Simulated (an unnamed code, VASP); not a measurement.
# Two plane-wave programs on Al3Pd

```
Al Pd
1.0
     3.90228    0.02682   -0.01402
     0.02682    3.91783    0.00674
    -0.01402    0.00674    3.94768
Al Pd
3 1
Direct
  0.98338 0.48109 0.47302
  0.47068 0.99645 0.50862
  0.51717 0.55097 0.95282
  0.01119 0.99916 0.03617
```

The cell comes from a database or a generator and needn't be the stable form of this composition.

Alike in both runs: task single point; functional PBEsol; k mesh 4 × 4 × 4; occupations methfessel-paxton of order 1, width 0.1 eV; no spin polarisation.

|  | VASP | unnamed code |
| --- | --- | --- |
| version | VASP 6.6.1 | unnamed code |
| potentials or method | VASP PAW PBE potentials, release 64 (Al, Pd) | plane waves, PAW |
| plane-wave cutoff (eV) | 520 | 540 |
| valence electrons in the cell | 19 | 27 |

|  | VASP | unnamed code | unnamed code less VASP |
| --- | --- | --- | --- |
| pressure (GPa) | 3.8 | 3.7 | -0.08 |
| largest component of the traceless stress (GPa) | 2.09 | 2.08 | -0.006 |
| rms of the force components (eV/Å) | 0.599 | 0.595 | -0.0039 |

Atom by atom the forces differ by 0.004 eV/Å (rms over components). With one functional, cell and mesh, what is left measures potentials, basis and numerics. The two sets of potentials don't hold the same shells in valence. The unnamed code warned: «stress_scf_threshold_loose».

Caveats: the k mesh is coarse (spacing up to 0.40 Å⁻¹), so the values aren't converged; the PAW data sets were made with another functional, which shifts forces and pressure a little (VASP).
